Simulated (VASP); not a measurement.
# BaHg in VASP: further runs, part 2 of 2

VASP 6.6.1.

### 3 Single point, PBEsol

Contents of INCAR:

```
  PREC = Accurate
  ENCUT = 520
  EDIFF = 1E-6
  ISMEAR = 0
  SIGMA = 0.1
  LREAL = False
  LASPH = True
  NELM = 80
  ALGO = Normal
  ISIF = 2
  LWAVE = False
  LCHARG = False
  GGA = PS
  NBANDS = 18
```

Contents of KPOINTS:

```
Automatic mesh
0
Gamma
  8 8 8
```

Contents of POSCAR:

```
BaHg
1.0
    4.1787600000     -0.0208938000      0.0000000000
   -0.0208938000      4.1787600000      0.0000000000
    0.0000000000      0.0000000000      4.1787600000
Ba Hg
1 1
Direct
    0.0000000000      0.0000000000      0.0000000000
    0.5000000000      0.5000000000      0.5000000000
```

Potentials or basis: VASP PAW PBE potentials, release 64 (Ba_sv, Hg).

On the command line:

```console
cat potpaw_PBE.64/Ba_sv/POTCAR potpaw_PBE.64/Hg/POTCAR > POTCAR
mpirun -np 1 vasp_std > vasp.out
```

OUTCAR:

```text
PREC = Accurate
   ENCUT = 520
   EDIFF = 1E-6
   ISMEAR = 0
   LREAL = False
   LASPH = True
   NELM = 80
   ISIF = 2
   GGA = PS

 ion  position               nearest neighbor table
   1  0.000  0.000  0.000-   2 3.61   2 3.61   2 3.61   2 3.61   2 3.63   2 3.63   2 3.63   2 3.63

   2  0.500  0.500  0.500-   1 3.61   1 3.61   1 3.61   1 3.61   1 3.63   1 3.63   1 3.63   1 3.63

  LATTYP: Found a base centered orthorhombic cell.
 ALAT       =     5.8801107706
 B/A-ratio  =     1.0100502513
 C/A-ratio  =     0.7106600816

  Lattice vectors:

 A1 = (   4.1787600000,  -0.0208938000,   0.0000000000)
 A2 = (  -0.0208938000,   4.1787600000,   0.0000000000)
 A3 = (   0.0000000000,   0.0000000000,   4.1787600000)

Analysis of symmetry for initial positions (statically):
=====================================================================
 Subroutine PRICEL returns:
 Original cell was already a primitive cell.

 Routine SETGRP: Setting up the symmetry group for a
 base centered orthorhombic supercell.

 Subroutine GETGRP returns: Found  8 space group operations
 (whereof  8 operations were pure point group operations)
[... 160 lines left out ...]
  free energy    TOTEN  =        -3.80528607 eV

  energy without entropy =       -3.79744539  energy(sigma->0) =       -3.80136573

 E-fermi :   2.4510     XC(G=0):  -9.2221

 val. band max:        2.4334214167   @ k =  -0.2500   0.1250   0.0000
 cond. band min:       2.5192463156   @ k =   0.2500   0.2500   0.1250
 fundamental gap:      0.0858248989
 Fermi energy:         2.4509810054

 k-point     1 :       0.0000    0.0000    0.0000
  band No.  band energies     occupation
      1     -25.9437      2.00000
      2     -10.9477      2.00000
      3     -10.9447      2.00000
      4     -10.9417      2.00000
      5      -4.7123      2.00000
      6      -4.7121      2.00000
[... 481 lines left out ...]
      5      -4.6635      2.00000
      6      -4.5635      2.00000
[... 10 lines left out ...]
     17       8.0771      0.00000
     18       9.5706      0.00000

 [... further k-points ...]

------------------------ aborting loop because EDIFF is reached ----------------------------------------

  FORCE on cell =-STRESS in cart. coord.  units (eV):
  Direction    XX          YY          ZZ          XY          YZ          ZX
  --------------------------------------------------------------------------------------
  -------------------------------------------------------------------------------------
  Total       -0.5796089     -0.5796089     -0.5793900      0.0733687      0.0000000      0.0000000
  in kB      -12.7266524    -12.7266524    -12.7218467      1.6109792      0.0000000      0.0000000
  external PRESSURE =     -12.7250505 kB  Pullay stress =       0.0000000 kB

 VOLUME and BASIS-vectors are now :
 -----------------------------------------------------------------------------
  energy-cutoff  :      520.00
  volume of cell :       72.97
      direct lattice vectors                 reciprocal lattice vectors
     4.178760000 -0.020893800  0.000000000     0.239311423  0.001196557  0.000000000
    -0.020893800  4.178760000  0.000000000     0.001196557  0.239311423  0.000000000
     0.000000000  0.000000000  4.178760000     0.000000000  0.000000000  0.239305440

 POSITION                                       TOTAL-FORCE (eV/Angst)
 -----------------------------------------------------------------------------------
      0.00000      0.00000      0.00000         0.000000      0.000000      0.000000
      2.07893      2.07893      2.08938        -0.000000      0.000000      0.000000
 -----------------------------------------------------------------------------------
    total drift:                                0.000000      0.000000     -0.000000

  FREE ENERGIE OF THE ION-ELECTRON SYSTEM (eV)
  ---------------------------------------------------
  free  energy   TOTEN  =        -3.8052860728 eV

  energy  without entropy=       -3.7974453929  energy(sigma->0) =       -3.80136573
```

stdout:

```text
POSCAR found type information on POSCAR BaHg
 POSCAR found :  2 types and       2 ions
 scaLAPACK will be used
 -----------------------------------------------------------------------------
|                                                                             |
|                                                                             |
|     You enforced a specific xc type in the INCAR file but a different       |
|     I HOPE YOU KNOW WHAT YOU ARE DOING!                                     |
|                                                                             |
 -----------------------------------------------------------------------------

 LDA part: xc-table for (Slater+PW92), standard interpolation
 POSCAR, INCAR and KPOINTS ok, starting setup
 FFT: planning ... GRIDC
 FFT: planning ... GRID_SOFT
 FFT: planning ... GRID
 WAVECAR not read
 entering main loop
```

Run time: 98 s. Hardware: 1 thread of Intel Xeon 8259CL, shared host; peak memory 0.28 GiB.

Results:

- Free energy: -3.8053 eV
- Pressure: -1.3 GPa
- Band gap on the k mesh: zero (bands 11 and 12 overlap by 2.06 eV)

Levels at points of the mesh, in eV from the Fermi level:
```csv
k point,band 7,band 8,band 9,band 10,band 11,band 12,band 13,band 14,band 15,band 16
"(0.00, 0.00, 0.00)",-6.95,-6.94,-6.94,-6.13,0.82,0.82,3.90,3.91,3.92,4.81
"(0.50, 0.00, 0.00)",-6.94,-6.92,-6.90,-4.26,-1.98,0.97,1.59,1.60,4.76,5.87
"(0.50, 0.50, 0.00)",-7.05,-7.04,-6.76,-4.45,0.60,0.67,1.19,3.42,3.45,4.73
"(0.00, 0.00, 0.50)",-6.94,-6.92,-6.90,-4.26,-1.98,0.98,1.56,1.63,4.75,5.87
"(0.50, 0.00, 0.50)",-7.05,-7.05,-6.76,-4.45,0.63,0.63,1.19,3.43,3.44,4.74
"(0.50, 0.50, 0.50)",-6.96,-6.75,-6.75,-2.97,-1.21,-1.19,-1.18,5.83,5.88,5.93
```

Caveat: the PAW data sets were made with another functional, which shifts forces and pressure a little; spin-orbit coupling is left out, which moves the levels of the heavy elements.

### 4 Single point, PBEsol

Contents of INCAR:

```
SYSTEM = BaHg
  PREC = Accurate
  ENCUT = 520
  EDIFF = 1E-7
  ISMEAR = 0
  SIGMA = 0.1
  LREAL = .False.
  LASPH = .True.
  NELM = 60
  ALGO = Normal
  ISIF = 2
  LWAVE = .False.
  LCHARG = .False.
  GGA = PS
  NBANDS = 18
```

Contents of KPOINTS:

```
Automatic mesh
0
Gamma
  8 8 8
  0 0 0
```

Contents of POSCAR:

```
BaHg
1.0
    4.1787600000     -0.0104469000      0.0000000000
   -0.0104469000      4.1787600000      0.0000000000
    0.0000000000      0.0000000000      4.1787600000
Ba Hg
1 1
Direct
    0.0000000000      0.0000000000      0.0000000000
    0.5000000000      0.5000000000      0.5000000000
```

On the command line:

```console
cat potpaw_PBE.64/Ba_sv/POTCAR potpaw_PBE.64/Hg/POTCAR > POTCAR
mpirun -np 1 vasp_std > vasp.out
```

It took 1.7 min on 1 thread of Intel Xeon 8259CL, shared host; peak memory 0.28 GiB.

Results (log left out):

```yaml
Free_energy: -3.8055 eV
Pressure: -1.3 GPa
Band_gap_on_the_k_mesh: zero (bands 11 and 12 overlap by 2.06 eV)
```

Stress tensor (GPa, compression positive):
```
-1.28  0.08  0.00
 0.08 -1.28  0.00
 0.00  0.00 -1.28
```

Levels at points of the mesh, in eV from the Fermi level:
```
           k point  band 8  band 9  band 10  band 11  band 12  band 13  band 14  band 15
(0.00, 0.00, 0.00)   -6.94   -6.94    -6.14     0.82     0.82     3.91     3.91     3.92
(0.50, 0.00, 0.00)   -6.92   -6.90    -4.26    -1.98     0.98     1.59     1.59     4.76
(0.50, 0.50, 0.00)   -7.04   -6.76    -4.45     0.62     0.65     1.19     3.43     3.44
(0.00, 0.00, 0.50)   -6.92   -6.90    -4.26    -1.98     0.98     1.57     1.61     4.76
(0.50, 0.00, 0.50)   -7.05   -6.76    -4.45     0.63     0.63     1.19     3.43     3.44
(0.50, 0.50, 0.50)   -6.75   -6.75    -2.97    -1.20    -1.19    -1.19     5.85     5.88
```

Caveat: the PAW data sets were made with another functional, which shifts forces and pressure a little; spin-orbit coupling is left out, which moves the levels of the heavy elements.

### 5 The runs side by side

| cell | gap on the mesh (eV) | pressure (GPa) |
| --- | --- | --- |
| a = 4.179 Å, 2 atoms | none | -1.3 |
| a = 4.179 Å, angles 90.0, 90.0, 90.6°, 2 atoms | none | -1.3 |
| a = 4.179 Å, angles 90.0, 90.0, 90.3°, 2 atoms | none | -1.3 |

Alike in all rows: task single point; level PBEsol; potentials or basis VASP PAW PBE potentials, release 64 (Ba_sv, Hg); no spin polarisation; k mesh 8 × 8 × 8; cutoff (eV) 520; smearing gaussian 0.1 eV.

Caveats: the PAW data sets were made with another functional, which shifts forces and pressure a little; spin-orbit coupling is left out, which moves the levels of the heavy elements.

Absolute energies hang on the potentials; compare differences alone.

The gap in the log of VASP goes by the Fermi energy; the results here count the filled bands.